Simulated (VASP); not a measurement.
# Na2Au (I4/mcm) in VASP: notebook

Na2Au is run at these levels: PBEsol; tasks: single point.

All numbers are computed with VASP 6.6.1; they aren't measurements. Logs are shortened: lines on timing, memory, paths and dates and some standing lists are left out, and cuts for length are marked.

### 1 The cell of the first run

Symmetry: I4/mcm, No. 140, tetragonal system. Conventional cell: a = 7.266 Å, b = 7.266 Å, c = 5.409 Å, α = 90.00°, β = 90.00°, γ = 90.00°. Within 4.0 Å of Na (site symmetry m2m) lie 4 Au at 3.05 Å and 11 Na at 3.25 to 3.87 Å. Within 3.6 Å of Au (site symmetry 422) lie 2 Au at 2.70 Å and 8 Na at 3.05 Å.

### 2 Single point, PBEsol

Input file INCAR:

```
PREC = Accurate
ENCUT = 520
EDIFF = 1E-6
ISMEAR = 1
SIGMA = 0.1
LREAL = False
LASPH = True
NELM = 100
ALGO = Normal
ISIF = 2
LWAVE = False
LCHARG = True
GGA = PS
LELF = True
LVHAR = True
NBANDS = 34
```

Input file KPOINTS:

```
Automatic mesh
0
Gamma
  6 6 6
```

Input file POSCAR:

```
Na2Au
1.0
   -3.6327950842      3.6327950842      2.7046372462
    3.6327950842     -3.6327950842      2.7046372462
    3.6327950842      3.6327950842     -2.7046372462
Na Au
4 2
Direct
    0.6580000000      0.1580000000      0.8160000000
    0.1580000000      0.3420000000      0.5000000000
    0.3420000000      0.8420000000      0.1840000000
    0.8420000000      0.6580000000      0.5000000000
    0.2500000000      0.2500000000      0.0000000000
    0.7500000000      0.7500000000      0.0000000000
```

Potentials or basis: VASP PAW PBE potentials, release 64 (Na_pv, Au).

Started as:

```sh
> cat potpaw_PBE.64/Na_pv/POTCAR potpaw_PBE.64/Au/POTCAR > POTCAR
> mpirun -np 1 vasp_std > vasp.out
```

OUTCAR:

```text
PREC = Accurate
   ENCUT = 520
   EDIFF = 1E-6
   ISMEAR = 1
   LREAL = False
   LASPH = True
   NELM = 100
   ISIF = 2
   GGA = PS

 ion  position               nearest neighbor table
   1  0.658  0.158  0.816-   5 3.05   6 3.05   5 3.05   6 3.05
   2  0.158  0.342  0.500-   5 3.05   5 3.05   6 3.05   6 3.05
   3  0.342  0.842  0.184-   5 3.05   6 3.05   5 3.05   6 3.05
   4  0.842  0.658  0.500-   6 3.05   6 3.05   5 3.05   5 3.05
   5  0.250  0.250  0.000-   6 2.70   6 2.70   3 3.05   1 3.05   2 3.05   2 3.05   4 3.05   4 3.05
                             1 3.05   3 3.05
   6  0.750  0.750  0.000-   5 2.70   5 2.70   4 3.05   1 3.05   4 3.05   3 3.05   3 3.05   1 3.05
                             2 3.05   2 3.05

  LATTYP: Found a body centered tetragonal cell.
 ALAT       =     7.2655901684
 C/A-ratio  =     0.7445058649

  Lattice vectors:

 A1 = (  -3.6327950842,   3.6327950842,   2.7046372462)
 A2 = (   3.6327950842,  -3.6327950842,   2.7046372462)
 A3 = (   3.6327950842,   3.6327950842,  -2.7046372462)

Analysis of symmetry for initial positions (statically):
=====================================================================
 Subroutine PRICEL returns:
 Original cell was already a primitive cell.

 Routine SETGRP: Setting up the symmetry group for a
 body centered tetragonal supercell.

 Subroutine GETGRP returns: Found 16 space group operations
 (whereof  8 operations were pure point group operations)
 out of a pool of 16 trial point group operations.

The static configuration has the point symmetry C_4h.
 The point group associated with its full space group is D_4h.

Analysis of symmetry for dynamics (positions and initial velocities):
=====================================================================
 Subroutine PRICEL returns:
 Original cell was already a primitive cell.

 Routine SETGRP: Setting up the symmetry group for a
 body centered tetragonal supercell.

 Subroutine GETGRP returns: Found 16 space group operations
 (whereof  8 operations were pure point group operations)
 out of a pool of 16 trial point group operations.

The dynamic configuration has the point symmetry C_4h.
 The point group associated with its full space group is D_4h.

 Subroutine INISYM returns: Found 16 space group operations
 (whereof  8 operations are pure point group operations),
 and found     1 'primitive' translations

----------------------------------------------------------------------------------------

                                     Primitive cell

  volume of cell :     142.7746

  direct lattice vectors                    reciprocal lattice vectors
    -3.632795084  3.632795084  2.704637246     0.000000000  0.137635068  0.184867675
     3.632795084 -3.632795084  2.704637246     0.137635068  0.000000000  0.184867675
     3.632795084  3.632795084 -2.704637246     0.137635068  0.137635068  0.000000000

  length of vectors
     5.805985091  5.805985091  5.805985091     0.230476614  0.230476614  0.194645380

  position of ions in fractional coordinates (direct lattice)
     0.658000000  0.158000000  0.816000000
     0.158000000  0.342000000  0.500000000
     0.342000000  0.842000000  0.184000000
     0.842000000  0.658000000  0.500000000
     0.250000000  0.250000000  0.000000000
     0.750000000  0.750000000  0.000000000

  ion indices of the primitive-cell ions
   primitive index   ion index
                 1           1
                 2           2
                 3           3
                 4           4
                 5           5
                 6           6

----------------------------------------------------------------------------------------

 KPOINTS: Automatic mesh

Automatic generation of k-mesh.
 Grid dimensions read from file:
 generate k-points for:    6    6    6

 Generating k-lattice:

  Cartesian coordinates                     Fractional coordinates (reciprocal lattice)
     0.000000000  0.022939178  0.030811279     0.166666667  0.000000000 -0.000000000
     0.022939178  0.000000000  0.030811279     0.000000000  0.166666667 -0.000000000
     0.022939178  0.022939178  0.000000000     0.000000000  0.000000000  0.166666667

  Length of vectors
     0.038412769  0.038412769  0.032440897

  Shift w.r.t. Gamma in fractional coordinates (k-lattice)
     0.000000000  0.000000000  0.000000000

 Subroutine IBZKPT returns following result:
 ===========================================

 Found     30 irreducible k-points:

 Following reciprocal coordinates:
            Coordinates               Weight
  0.000000  0.000000  0.000000      1.000000
  0.166667  0.000000 -0.000000      8.000000
  0.333333  0.000000 -0.000000      8.000000
  0.500000  0.000000 -0.000000      4.000000
  0.166667  0.166667 -0.000000      8.000000
  0.333333  0.166667 -0.000000     16.000000
[... 16 lines left out ...]
 -0.333333 -0.333333  0.166667      8.000000
 -0.166667 -0.333333  0.166667      8.000000
 [... further k-points ...]
   k-points           NKPTS =     30   k-points in BZ     NKDIM =     30   number of bands    NBANDS=     34
   number of dos      NEDOS =    301   number of ions     NIONS =      6
   total plane-waves  NPLWV = 110592
   dimension x,y,z NGX =    48 NGY =   48 NGZ =   48
   dimension x,y,z NGXF=    96 NGYF=   96 NGZF=   96
   ions per type =               4   2
   NGX,Y,Z   is equivalent  to a cutoff of  13.74, 13.74, 13.74 a.u.
   NGXF,Y,Z  is equivalent  to a cutoff of  27.49, 27.49, 27.49 a.u.
 SYSTEM =  unknown system
   PREC   = accura    normal or accurate (medium, high low for compatibility)
   ISTART =      0    job   : 0-new  1-cont  2-samecut
   ICHARG =      2    charge: 1-file 2-atom 10-const
   ISPIN  =      1    spin polarized calculation?
   LNONCOLLINEAR =      F non collinear calculations
   LSORBIT =      F    spin-orbit coupling
   LASPH  =      T    aspherical Exc in radial PAW
   ENCUT  =  520.0 eV  38.22 Ry    6.18 a.u.  10.80 10.80 10.80*2*pi/ulx,y,z
   NELM   =    100;   NELMIN=  2; NELMDL= -5     # of ELM steps
   EDIFF  = 0.1E-05   stopping-criterion for ELM
   LREAL  =      F    real-space projection
   EDIFFG = 0.1E-04   stopping-criterion for IOM
   NSW    =      0    number of steps for IOM
   IBRION =     -1    ionic relax: 0-MD 1-quasi-New 2-CG
   NFREE  =      0    steps in history (QN), initial steepest desc. (CG)
   ISIF   =      2    stress and relaxation
   ISYM   =      2    0-nonsym 1-usesym 2-fastsym
   POTIM  = 0.5000    time-step for ionic-motion
   TEBEG  =    0.0;   TEEND  =   0.0 temperature during run
   PSTRESS=    0.0 pullay stress
   NELECT =      50.0000    total number of electrons
   NUPDOWN=      -1.0000    fix difference up-down
   EMIN   =  10.00;   EMAX   =-10.00  energy-range for DOS
   EFERMI =   0.00;   METHOD = LEGACY
   ISMEAR =     1;   SIGMA  =   0.10  broadening in eV -4-tet -1-fermi 0-gaus
   EFERMI_NEDOS =   21; number of points for ismear=-14 and -15
   IALGO  =     38    algorithm
   IMIX   =      4    mixing-type and parameters
     AMIX     =   0.40;   BMIX     =  1.00
     AMIX_MAG =   1.60;   BMIX_MAG =  1.00
  volume/ion in A,a.u.               =      23.80       160.58
  Fermi-wavevector in a.u.,A,eV,Ry     =   1.153935  2.180620 18.117045  1.331565
  Thomas-Fermi vector in A             =   2.290575
   LORBIT       =      0    0 simple, 1 ext, 2 COOP (PROOUT), +10 PAW based schemes
   GGA     = PS    functional components
   LHFCALC =     F    Hartree Fock is set to
   AEXX    =    0.0000 exact exchange contribution
   IVDW    =     0    specifies the selected vdW correction
   LEPSILON=     F    determine dielectric tensor
   LRPA    =     F    only Hartree local field effects (RPA)
 non-spin polarized calculation
 Methfessel and Paxton  Order N= 1 SIGMA  =   0.10
  energy-cutoff  :      520.00
  volume of cell :      142.77
 maximum number of plane-waves:      3902
 NGX is ok and might be reduce to    48
   NGX = 21   NGY = 21   NGZ = 21

 number of electron      50.0000003 magnetization

 Free energy of the ion-electron system (eV)
  ---------------------------------------------------
  ext. energy  EPLUGINS =         0.00000000
  ---------------------------------------------------
  free energy    TOTEN  =       -14.70544949 eV

  energy without entropy =      -14.70612943  energy(sigma->0) =      -14.70567614

 E-fermi :   2.9237     XC(G=0):  -8.6947

 val. band max:        2.9230480360   @ k =   0.1667   0.1667  -0.0000
 cond. band min:       2.9318827001   @ k =   0.1667   0.0000  -0.0000
 fundamental gap:      0.0088346641
 Fermi energy:         2.9236928991

 k-point     1 :       0.0000    0.0000    0.0000
  band No.  band energies     occupation
      1     -21.4125      2.00000
      2     -21.4081      2.00000
      3     -21.3893      2.00000
      4     -21.3893      2.00000
      5     -21.3691      2.00000
      6     -21.3566      2.00000
[... 26 lines left out ...]
     33       8.2455      0.00000
     34       8.2456      0.00000

 k-point     2 :       0.1667    0.0000   -0.0000
  band No.  band energies     occupation
      1     -21.4122      2.00000
      2     -21.4110      2.00000
      3     -21.3916      2.00000
      4     -21.3883      2.00000
      5     -21.3624      2.00000
      6     -21.3554      2.00000
[... 26 lines left out ...]
     33       8.2352      0.00000
     34       8.8622      0.00000

 k-point     3 :       0.3333    0.0000   -0.0000
  band No.  band energies     occupation
      1     -21.4162      2.00000
      2     -21.4117      2.00000
      3     -21.3912      2.00000
      4     -21.3812      2.00000
      5     -21.3611      2.00000
      6     -21.3555      2.00000
[... 26 lines left out ...]
     33       9.2419      0.00000
     34      10.3709      0.00000

 k-point     4 :       0.5000    0.0000   -0.0000
  band No.  band energies     occupation
      1     -21.4150      2.00000
      2     -21.4150      2.00000
      3     -21.3834      2.00000
      4     -21.3834      2.00000
      5     -21.3620      2.00000
      6     -21.3620      2.00000
[... 26 lines left out ...]
     33       9.8528      0.00000
     34       9.8528      0.00000

 k-point     5 :       0.1667    0.1667   -0.0000
  band No.  band energies     occupation
      1     -21.4191      2.00000
      2     -21.4087      2.00000
      3     -21.3894      2.00000
      4     -21.3854      2.00000
      5     -21.3596      2.00000
      6     -21.3555      2.00000
[... 621 lines left out ...]
 k-point    22 :      -0.1667    0.5000    0.1667
  band No.  band energies     occupation
      1     -21.4194      2.00000
      2     -21.4017      2.00000
      3     -21.3949      2.00000
      4     -21.3768      2.00000
      5     -21.3654      2.00000
      6     -21.3630      2.00000
[... 26 lines left out ...]
     33       9.5687      0.00000
     34       9.7843      0.00000

 k-point    23 :      -0.3333   -0.3333    0.1667
  band No.  band energies     occupation
      1     -21.4208      2.00000
      2     -21.3958      2.00000
      3     -21.3952      2.00000
      4     -21.3794      2.00000
      5     -21.3694      2.00000
      6     -21.3612      2.00000
[... 26 lines left out ...]
     33      10.2603      0.00000
     34      10.2937      0.00000

 k-point    24 :      -0.1667   -0.3333    0.1667
  band No.  band energies     occupation
      1     -21.4241      2.00000
      2     -21.4009      2.00000
      3     -21.3853      2.00000
      4     -21.3838      2.00000
      5     -21.3724      2.00000
      6     -21.3549      2.00000
[... 26 lines left out ...]
     33      10.2850      0.00000
     34      10.7808      0.00000

 [... further k-points ...]

------------------------ aborting loop because EDIFF is reached ----------------------------------------

  FORCE on cell =-STRESS in cart. coord.  units (eV):
  Direction    XX          YY          ZZ          XY          YZ          ZX
  --------------------------------------------------------------------------------------
  -------------------------------------------------------------------------------------
  Total        0.3153730      0.3153730      1.3605042      0.0000000     -0.0000000      0.0000000
  in kB        3.5390303      3.5390303     15.2672095      0.0000000     -0.0000000      0.0000000
  external PRESSURE =       7.4484234 kB  Pullay stress =       0.0000000 kB

 VOLUME and BASIS-vectors are now :
 -----------------------------------------------------------------------------
  energy-cutoff  :      520.00
  volume of cell :      142.77
      direct lattice vectors                 reciprocal lattice vectors
    -3.632795084  3.632795084  2.704637246     0.000000000  0.137635068  0.184867675
     3.632795084 -3.632795084  2.704637246     0.137635068  0.000000000  0.184867675
     3.632795084  3.632795084 -2.704637246     0.137635068  0.137635068  0.000000000

 POSITION                                       TOTAL-FORCE (eV/Angst)
 -----------------------------------------------------------------------------------
      1.14796      4.78076      0.00000         0.194169      0.194169     -0.000000
      2.48483      1.14796      0.00000        -0.194169      0.194169     -0.000000
      2.48483     -1.14796      2.70464        -0.194169     -0.194169      0.000000
      1.14796      2.48483      2.70464         0.194169     -0.194169     -0.000000
      0.00000      0.00000      1.35232         0.000000     -0.000000     -0.000000
      0.00000      0.00000      4.05696         0.000000     -0.000000     -0.000000
 -----------------------------------------------------------------------------------
    total drift:                                0.000000      0.000000     -0.000000

  FREE ENERGIE OF THE ION-ELECTRON SYSTEM (eV)
  ---------------------------------------------------
  free  energy   TOTEN  =       -14.7054494903 eV

  energy  without entropy=      -14.7061294277  energy(sigma->0) =      -14.70567614
```

Wall time 2.3 min (1 thread of Intel Xeon Platinum 8259CL at 2.50GHz (Skylake/Cascade Lake), shared host); peak memory 0.38 GiB.

Results:

```yaml
Free_energy: -14.7054 eV
Pressure: 0.7 GPa
Largest_force: 0.275 eV/Å
Band_gap_on_the_k_mesh: zero (bands 25 and 26 overlap by 2.11 eV)
```

Forces in eV/Å, atoms in the order of the input:
```
Na   0.194  0.194  0.000
Na  -0.194  0.194  0.000
Na  -0.194 -0.194  0.000
Na   0.194 -0.194  0.000
Au   0.000  0.000  0.000
Au   0.000  0.000  0.000
```

Caveat: the PAW data sets were made with another functional, which shifts forces and pressure a little; spin-orbit coupling is left out, which moves the levels of the heavy elements.

(Continued in part 2 of 2.)
